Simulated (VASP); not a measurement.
# Ba3PbO (Pm-3m) in VASP: notebook

The runs below take Ba3PbO through single point, with PBEsol.

Everything below comes from runs of VASP 6.6.1. Logs are shortened: lines on timing, memory, paths and dates and some standing lists are left out, and cuts for length are marked.

## Step 1: The cell of the first run

Symmetry: Pm-3m, No. 221, cubic system. Conventional cell: a = 5.319 Å, b = 5.319 Å, c = 5.319 Å, α = 90.00°, β = 90.00°, γ = 90.00°. Ba (site symmetry 4/mmm) has 2 O at 2.66 Å within 3.5 Å. Pb (site symmetry m-3m) has 12 Ba at 3.76 Å and 8 O at 4.61 Å within 4.9 Å. Within 3.5 Å of O (site symmetry m-3m) lie 6 Ba at 2.66 Å.

## Step 2: Single point, PBEsol

Input file INCAR:

```
PREC = Accurate
ENCUT = 910
EDIFF = 1E-6
ISMEAR = -1
SIGMA = 0.05
LREAL = False
LASPH = True
NELM = 120
ALGO = Normal
ISIF = 2
LWAVE = False
LCHARG = False
GGA = PS
NBANDS = 33
GGA_COMPAT = False
```

Input file KPOINTS:

```
Automatic mesh
0
Gamma
  4 4 4
```

Input file POSCAR:

```
Ba3PbO
1.0
    5.3189634402      0.0000000000      0.0000000000
    0.0000000000      5.3189634402      0.0000000000
    0.0000000000      0.0000000000      5.3189634402
Ba Pb O
3 1 1
Direct
    0.0000000000      0.5000000000      0.5000000000
    0.5000000000      0.0000000000      0.5000000000
    0.5000000000      0.5000000000      0.0000000000
    0.0000000000      0.0000000000      0.0000000000
    0.5000000000      0.5000000000      0.5000000000
```

Potentials or basis: VASP PAW PBE potentials, release 64 (Ba_sv, Pb_d, O_h).

Run with:

```
$ cat potpaw_PBE.64/Ba_sv/POTCAR potpaw_PBE.64/Pb_d/POTCAR potpaw_PBE.64/O_h/POTCAR > POTCAR
$ mpirun -np 1 vasp_std > vasp.out
```

OUTCAR:

```text
PREC = Accurate
   ENCUT = 910
   EDIFF = 1E-6
   ISMEAR = -1
   LREAL = False
   LASPH = True
   NELM = 120
   ISIF = 2
   GGA = PS

 ion  position               nearest neighbor table
   1  0.000  0.500  0.500-   5 2.66   5 2.66   4 3.76   2 3.76   3 3.76   4 3.76   2 3.76   4 3.76
                             4 3.76   2 3.76   3 3.76   3 3.76   3 3.76   2 3.76
   2  0.500  0.000  0.500-   5 2.66   5 2.66   4 3.76   1 3.76   3 3.76   4 3.76   1 3.76   3 3.76
                             3 3.76   3 3.76   1 3.76   4 3.76   4 3.76   1 3.76
   3  0.500  0.500  0.000-   5 2.66   5 2.66   4 3.76   1 3.76   1 3.76   2 3.76   2 3.76   2 3.76
                             4 3.76   2 3.76   1 3.76   4 3.76   1 3.76   4 3.76
   4  0.000  0.000  0.000-   1 3.76   2 3.76   3 3.76   1 3.76   2 3.76   1 3.76   3 3.76   1 3.76
                             2 3.76   3 3.76   2 3.76   3 3.76
   5  0.500  0.500  0.500-   1 2.66   2 2.66   3 2.66   3 2.66   2 2.66   1 2.66

  LATTYP: Found a simple cubic cell.
 ALAT       =     5.3189634402

  Lattice vectors:

 A1 = (   5.3189634402,   0.0000000000,   0.0000000000)
 A2 = (   0.0000000000,   5.3189634402,   0.0000000000)
 A3 = (   0.0000000000,   0.0000000000,   5.3189634402)

Analysis of symmetry for initial positions (statically):
=====================================================================
 Subroutine PRICEL returns:
 Original cell was already a primitive cell.

 Routine SETGRP: Setting up the symmetry group for a
 simple cubic supercell.

 Subroutine GETGRP returns: Found 48 space group operations
[... 9 lines left out ...]

 Routine SETGRP: Setting up the symmetry group for a
 simple cubic supercell.

 Subroutine GETGRP returns: Found 48 space group operations
[... 11 lines left out ...]
                                     Primitive cell

  volume of cell :     150.4808

  direct lattice vectors                    reciprocal lattice vectors
     5.318963440  0.000000000  0.000000000     0.188006556  0.000000000  0.000000000
     0.000000000  5.318963440  0.000000000     0.000000000  0.188006556  0.000000000
     0.000000000  0.000000000  5.318963440     0.000000000  0.000000000  0.188006556

  length of vectors
     5.318963440  5.318963440  5.318963440     0.188006556  0.188006556  0.188006556

  position of ions in fractional coordinates (direct lattice)
     0.000000000  0.500000000  0.500000000
     0.500000000  0.000000000  0.500000000
     0.500000000  0.500000000  0.000000000
     0.000000000  0.000000000  0.000000000
     0.500000000  0.500000000  0.500000000

  ion indices of the primitive-cell ions
   primitive index   ion index
                 1           1
                 2           2
                 3           3
                 4           4
                 5           5

----------------------------------------------------------------------------------------

 KPOINTS: Automatic mesh

Automatic generation of k-mesh.
 Grid dimensions read from file:
 generate k-points for:    4    4    4

 Generating k-lattice:

  Cartesian coordinates                     Fractional coordinates (reciprocal lattice)
     0.047001639  0.000000000  0.000000000     0.250000000  0.000000000  0.000000000
     0.000000000  0.047001639  0.000000000     0.000000000  0.250000000  0.000000000
     0.000000000  0.000000000  0.047001639     0.000000000  0.000000000  0.250000000

  Length of vectors
     0.047001639  0.047001639  0.047001639

  Shift w.r.t. Gamma in fractional coordinates (k-lattice)
     0.000000000  0.000000000  0.000000000

 Subroutine IBZKPT returns following result:
 ===========================================

 Found     10 irreducible k-points:

 Following reciprocal coordinates:
            Coordinates               Weight
  0.000000  0.000000  0.000000      1.000000
  0.250000  0.000000  0.000000      6.000000
  0.500000  0.000000  0.000000      3.000000
  0.250000  0.250000  0.000000     12.000000
  0.500000  0.250000  0.000000     12.000000
  0.500000  0.500000  0.000000      3.000000
  0.250000  0.250000  0.250000      8.000000
  0.500000  0.250000  0.250000     12.000000
  0.500000  0.500000  0.250000      6.000000
  0.500000  0.500000  0.500000      1.000000
   k-points           NKPTS =     10   k-points in BZ     NKDIM =     10   number of bands    NBANDS=     33
   number of dos      NEDOS =    301   number of ions     NIONS =      5
   total plane-waves  NPLWV = 157464
   dimension x,y,z NGX =    54 NGY =   54 NGZ =   54
   dimension x,y,z NGXF=   108 NGYF=  108 NGZF=  108
   ions per type =               3   1   1
   NGX,Y,Z   is equivalent  to a cutoff of  16.88, 16.88, 16.88 a.u.
   NGXF,Y,Z  is equivalent  to a cutoff of  33.76, 33.76, 33.76 a.u.
 SYSTEM =  unknown system
   PREC   = accura    normal or accurate (medium, high low for compatibility)
   ISTART =      0    job   : 0-new  1-cont  2-samecut
   ICHARG =      2    charge: 1-file 2-atom 10-const
   ISPIN  =      1    spin polarized calculation?
   LNONCOLLINEAR =      F non collinear calculations
   LSORBIT =      F    spin-orbit coupling
   LASPH  =      T    aspherical Exc in radial PAW
   ENCUT  =  910.0 eV  66.88 Ry    8.18 a.u.  13.08 13.08 13.08*2*pi/ulx,y,z
   NELM   =    120;   NELMIN=  2; NELMDL= -5     # of ELM steps
   EDIFF  = 0.1E-05   stopping-criterion for ELM
   LREAL  =      F    real-space projection
   EDIFFG = 0.1E-04   stopping-criterion for IOM
   NSW    =      0    number of steps for IOM
   IBRION =     -1    ionic relax: 0-MD 1-quasi-New 2-CG
   NFREE  =      0    steps in history (QN), initial steepest desc. (CG)
   ISIF   =      2    stress and relaxation
   ISYM   =      2    0-nonsym 1-usesym 2-fastsym
   POTIM  = 0.5000    time-step for ionic-motion
   TEBEG  =    0.0;   TEEND  =   0.0 temperature during run
   PSTRESS=    0.0 pullay stress
   NELECT =      50.0000    total number of electrons
   NUPDOWN=      -1.0000    fix difference up-down
   EMIN   =  10.00;   EMAX   =-10.00  energy-range for DOS
   EFERMI =   0.00;   METHOD = LEGACY
   ISMEAR =    -1;   SIGMA  =   0.05  broadening in eV -4-tet -1-fermi 0-gaus
   EFERMI_NEDOS =   21; number of points for ismear=-14 and -15
   IALGO  =     38    algorithm
   IMIX   =      4    mixing-type and parameters
     AMIX     =   0.40;   BMIX     =  1.00
     AMIX_MAG =   1.60;   BMIX_MAG =  1.00
  volume/ion in A,a.u.               =      30.10       203.10
  Fermi-wavevector in a.u.,A,eV,Ry     =   1.133891  2.142743 17.493118  1.285708
  Thomas-Fermi vector in A             =   2.270594
   LORBIT       =      0    0 simple, 1 ext, 2 COOP (PROOUT), +10 PAW based schemes
   GGA     = PS    functional components
   LHFCALC =     F    Hartree Fock is set to
   AEXX    =    0.0000 exact exchange contribution
   IVDW    =     0    specifies the selected vdW correction
   LEPSILON=     F    determine dielectric tensor
   LRPA    =     F    only Hartree local field effects (RPA)
 non-spin polarized calculation
  energy-cutoff  :      910.00
  volume of cell :      150.48
 maximum number of plane-waves:      9448
 NGX is ok and might be reduce to    54
   NGX = 27   NGY = 27   NGZ = 27

 number of electron      50.0000006 magnetization

 Free energy of the ion-electron system (eV)
  ---------------------------------------------------
  ext. energy  EPLUGINS =         0.00000000
  ---------------------------------------------------
  free energy    TOTEN  =       -22.52676398 eV

  energy without entropy =      -22.51847921  energy(sigma->0) =      -22.52262160

 E-fermi :   4.2466     XC(G=0):  -9.6169

 val. band max:        4.2254217618   @ k =   0.0000   0.0000   0.0000
 cond. band min:       4.4012466470   @ k =   0.2500   0.0000   0.0000
 fundamental gap:      0.1758248852
 Fermi energy:         4.2465850660

 k-point     1 :       0.0000    0.0000    0.0000
  band No.  band energies     occupation
      1     -24.0750      2.00000
      2     -23.7147      2.00000
      3     -23.7147      2.00000
      4     -13.5477      2.00000
      5     -11.5826      2.00000
      6     -11.5826      2.00000
[... 25 lines left out ...]
     32       7.8523      0.00000
     33       7.9870      0.00000

 k-point     2 :       0.2500    0.0000    0.0000
  band No.  band energies     occupation
      1     -24.0295      2.00000
      2     -23.7588      2.00000
      3     -23.7139      2.00000
      4     -13.7066      2.00000
      5     -11.5928      2.00000
      6     -11.5928      2.00000
[... 25 lines left out ...]
     32       7.3842      0.00000
     33       8.2755      0.00000

 k-point     3 :       0.5000    0.0000    0.0000
  band No.  band energies     occupation
      1     -23.9578      2.00000
      2     -23.8289      2.00000
      3     -23.7131      2.00000
      4     -13.8461      2.00000
      5     -11.6028      2.00000
      6     -11.6028      2.00000
[... 25 lines left out ...]
     32       7.4033      0.00000
     33       7.5674      0.00000

 k-point     4 :       0.2500    0.2500    0.0000
  band No.  band energies     occupation
      1     -23.9881      2.00000
      2     -23.7712      2.00000
      3     -23.7391      2.00000
      4     -13.8638      2.00000
      5     -11.5937      2.00000
      6     -11.5928      2.00000
[... 25 lines left out ...]
     32       8.1934      0.00000
     33       8.4405      0.00000

 k-point     5 :       0.5000    0.2500    0.0000
  band No.  band energies     occupation
      1     -23.9202      2.00000
      2     -23.8277      2.00000
      3     -23.7469      2.00000
      4     -14.0031      2.00000
      5     -11.6010      2.00000
      6     -11.5921      2.00000
[... 100 lines left out ...]
 k-point     8 :       0.5000    0.2500    0.2500
  band No.  band energies     occupation
      1     -23.8922      2.00000
      2     -23.8266      2.00000
      3     -23.7694      2.00000
      4     -14.1588      2.00000
      5     -11.5923      2.00000
      6     -11.5919      2.00000
[... 25 lines left out ...]
     32       7.7852      0.00000
     33       8.4867      0.00000

 k-point     9 :       0.5000    0.5000    0.2500
  band No.  band energies     occupation
      1     -23.8306      2.00000
      2     -23.8255      2.00000
      3     -23.8255      2.00000
      4     -14.2988      2.00000
      5     -11.5905      2.00000
      6     -11.5905      2.00000
[... 25 lines left out ...]
     32       7.4940      0.00000
     33       8.2006      0.00000

 k-point    10 :       0.5000    0.5000    0.5000
  band No.  band energies     occupation
      1     -23.8245      2.00000
      2     -23.8245      2.00000
      3     -23.8245      2.00000
      4     -14.4395      2.00000
      5     -11.5811      2.00000
      6     -11.5811      2.00000
[... 25 lines left out ...]
     32       6.6507      0.00000
     33       8.7651      0.00000

------------------------ aborting loop because EDIFF is reached ----------------------------------------

  FORCE on cell =-STRESS in cart. coord.  units (eV):
  Direction    XX          YY          ZZ          XY          YZ          ZX
  --------------------------------------------------------------------------------------
  -------------------------------------------------------------------------------------
  Total        3.1084338      3.1084338      3.1084338      0.0000000     -0.0000000     -0.0000000
  in kB       33.0956707     33.0956707     33.0956707      0.0000000     -0.0000000     -0.0000000
  external PRESSURE =      33.0956707 kB  Pullay stress =       0.0000000 kB

 VOLUME and BASIS-vectors are now :
 -----------------------------------------------------------------------------
  energy-cutoff  :      910.00
  volume of cell :      150.48
      direct lattice vectors                 reciprocal lattice vectors
     5.318963440  0.000000000  0.000000000     0.188006556  0.000000000  0.000000000
     0.000000000  5.318963440  0.000000000     0.000000000  0.188006556  0.000000000
     0.000000000  0.000000000  5.318963440     0.000000000  0.000000000  0.188006556

 POSITION                                       TOTAL-FORCE (eV/Angst)
 -----------------------------------------------------------------------------------
      0.00000      2.65948      2.65948         0.000000      0.000000      0.000000
      2.65948      0.00000      2.65948         0.000000      0.000000      0.000000
      2.65948      2.65948      0.00000         0.000000      0.000000      0.000000
      0.00000      0.00000      0.00000         0.000000      0.000000      0.000000
      2.65948      2.65948      2.65948         0.000000      0.000000      0.000000
 -----------------------------------------------------------------------------------
    total drift:                                0.000000      0.000000      0.000000

  FREE ENERGIE OF THE ION-ELECTRON SYSTEM (eV)
  ---------------------------------------------------
  free  energy   TOTEN  =       -22.5267639842 eV

  energy  without entropy=      -22.5184792116  energy(sigma->0) =      -22.52262160
```

Run time: 86 s. Hardware: 1 thread of Intel Xeon Platinum 8488C (Sapphire Rapids), shared host; peak memory 0.43 GiB.

What came out:

```
Free energy            : -22.5268 eV
Pressure               : 3.3 GPa
Band gap on the k mesh : zero (filled and empty bands touch)
```

Caveat: the cutoff is under 1.25 times the usual one of these potentials, so pressure, stress and relaxed cells hold a basis-set (Pulay) error; the PAW data sets were made with another functional, which shifts forces and pressure a little; spin-orbit coupling is left out, which moves the levels of the heavy elements.

## Step 3: Single point, PBEsol

This run uses another cell than the first one, of 30.91 Å³/atom, 1.027 times its volume.

Input file INCAR:

```
  PREC = Accurate
  ENCUT = 910
  EDIFF = 1E-6
  ISMEAR = -1
  SIGMA = 0.05
  LREAL = F
  LASPH = T
  NELM = 120
  ALGO = Normal
  ISIF = 2
  LWAVE = F
  LCHARG = T
  GGA = PS
  LELF = T
  LVHAR = T
  NBANDS = 33
  GGA_COMPAT = F
```

Input file KPOINTS:

```
regular mesh
0
Gamma
  4 4 4
```

POSCAR: that of step 2 with these lines changed.

```diff
@@ -2,5 +2,5 @@
 1.0
-    5.3189634402      0.0000000000      0.0000000000
-    0.0000000000      5.3189634402      0.0000000000
-    0.0000000000      0.0000000000      5.3189634402
+    5.3664566982      0.0000000000      0.0000000000
+    0.0000000000      5.3664566982      0.0000000000
+    0.0000000000      0.0000000000      5.3664566982
 Ba Pb O
```

Potentials or basis: VASP PAW PBE potentials, release 64 (Ba_sv, Pb_d, O_h).

Run with:

```
$ cat potpaw_PBE.64/Ba_sv/POTCAR potpaw_PBE.64/Pb_d/POTCAR potpaw_PBE.64/O_h/POTCAR > POTCAR
$ mpirun -np 1 vasp_std > vasp.out
```

It took 2 min on 1 thread of AMD EPYC 9R45 (Zen 5), shared host; peak memory 0.4 GiB.

It converged, with:

| Property | Result |
| --- | --- |
| Free energy | -22.5953 eV |
| Pressure | 2.0 GPa |
| Band gap on the k mesh | zero (filled and empty bands touch) |

Levels at points of the mesh, in eV from the Fermi level:
```csv
k point,band 21,band 22,band 23,band 24,band 25,band 26,band 27,band 28,band 29,band 30
"(0.00, 0.00, 0.00)",-2.60,-2.60,-0.26,-0.26,0.01,0.01,0.01,0.61,0.61,0.61
"(0.50, 0.00, 0.00)",-2.72,-2.72,-2.30,-0.67,-0.67,0.41,1.28,2.17,2.33,2.39
"(0.50, 0.50, 0.00)",-4.25,-2.85,-1.31,-1.31,-1.27,1.73,1.73,2.34,2.34,2.49
"(0.50, 0.50, 0.50)",-4.46,-4.46,-0.07,-0.07,-0.07,0.97,0.97,0.97,2.18,2.18
```

Caveat: the cutoff is under 1.25 times the usual one of these potentials, so pressure, stress and relaxed cells hold a basis-set (Pulay) error; the PAW data sets were made with another functional, which shifts forces and pressure a little; spin-orbit coupling is left out, which moves the levels of the heavy elements.

## Step 4: Single point, PBEsol

This run uses another cell than the first one, of 29.28 Å³/atom, 0.973 times its volume.

Input file INCAR:

```
SYSTEM = Ba3PbO
  ALGO = Normal
  EDIFF = 1E-6
  ENCUT = 910
  GGA = PS
  GGA_COMPAT = .FALSE.
  ISIF = 2
  ISMEAR = -1
  LASPH = .TRUE.
  LCHARG = .TRUE.
  LELF = .TRUE.
  LREAL = .FALSE.
  LVHAR = .TRUE.
  LWAVE = .FALSE.
  NBANDS = 33
  NELM = 120
  PREC = Accurate
  SIGMA = 0.05
```

Input file KPOINTS:

```
k-points
0
G
  4 4 4
  0 0 0
```

POSCAR: that of step 3 with these lines changed.

```diff
@@ -2,5 +2,5 @@
 1.0
-    5.3664566982      0.0000000000      0.0000000000
-    0.0000000000      5.3664566982      0.0000000000
-    0.0000000000      0.0000000000      5.3664566982
+    5.2706065506      0.0000000000      0.0000000000
+    0.0000000000      5.2706065506      0.0000000000
+    0.0000000000      0.0000000000      5.2706065506
 Ba Pb O
```

Run with:

```
$ cat potpaw_PBE.64/Ba_sv/POTCAR potpaw_PBE.64/Pb_d/POTCAR potpaw_PBE.64/O_h/POTCAR > POTCAR
$ mpirun -np 1 vasp_std > vasp.out
```

It took 85 s on 1 thread of Intel Xeon 6975P-C (Granite Rapids), shared host; peak memory 0.42 GiB.

The run converged. Its results:

- Free energy: -22.4221 eV
- Pressure: 4.8 GPa
- Band gap on the k mesh: zero (band 25 reaches 4.43 eV, above the bottom of band 26 at 4.36 eV)

Levels at points of the mesh, in eV from the Fermi level:
| k point | band 22 | band 23 | band 24 | band 25 | band 26 | band 27 | band 28 | band 29 |
| --- | --- | --- | --- | --- | --- | --- | --- | --- |
| (0.00, 0.00, 0.00) | -2.55 | -0.30 | -0.30 | -0.05 | -0.05 | -0.05 | 0.68 | 0.68 |
| (0.50, 0.00, 0.00) | -2.67 | -2.38 | -0.70 | -0.70 | 0.37 | 1.34 | 2.25 | 2.45 |
| (0.50, 0.50, 0.00) | -2.80 | -1.38 | -1.30 | -1.30 | 1.78 | 1.78 | 2.47 | 2.47 |
| (0.50, 0.50, 0.50) | -4.61 | 0.01 | 0.01 | 0.01 | 1.05 | 1.05 | 1.05 | 2.25 |

Caveat: the cutoff is under 1.25 times the usual one of these potentials, so pressure, stress and relaxed cells hold a basis-set (Pulay) error; the PAW data sets were made with another functional, which shifts forces and pressure a little; spin-orbit coupling is left out, which moves the levels of the heavy elements.

## Step 5: Summary

```csv
cell,gap on the mesh (eV),pressure (GPa)
"a = 5.319 Å, 5 atoms",none,3.3
"a = 5.366 Å, 5 atoms",none,2.0
"a = 5.271 Å, 5 atoms",none,4.8
```

Alike in all rows: task single point; level PBEsol; potentials or basis VASP PAW PBE potentials, release 64 (Ba_sv, Pb_d, O_h); no spin polarisation; k mesh 4 × 4 × 4; cutoff (eV) 910; smearing fermi-dirac 0.05 eV.

Caveats: the cutoff is under 1.25 times the usual one of these potentials, so pressure, stress and relaxed cells hold a basis-set (Pulay) error; the PAW data sets were made with another functional, which shifts forces and pressure a little; spin-orbit coupling is left out, which moves the levels of the heavy elements.

Total energies depend on the potentials used, so only differences within one code and one set of settings carry meaning.
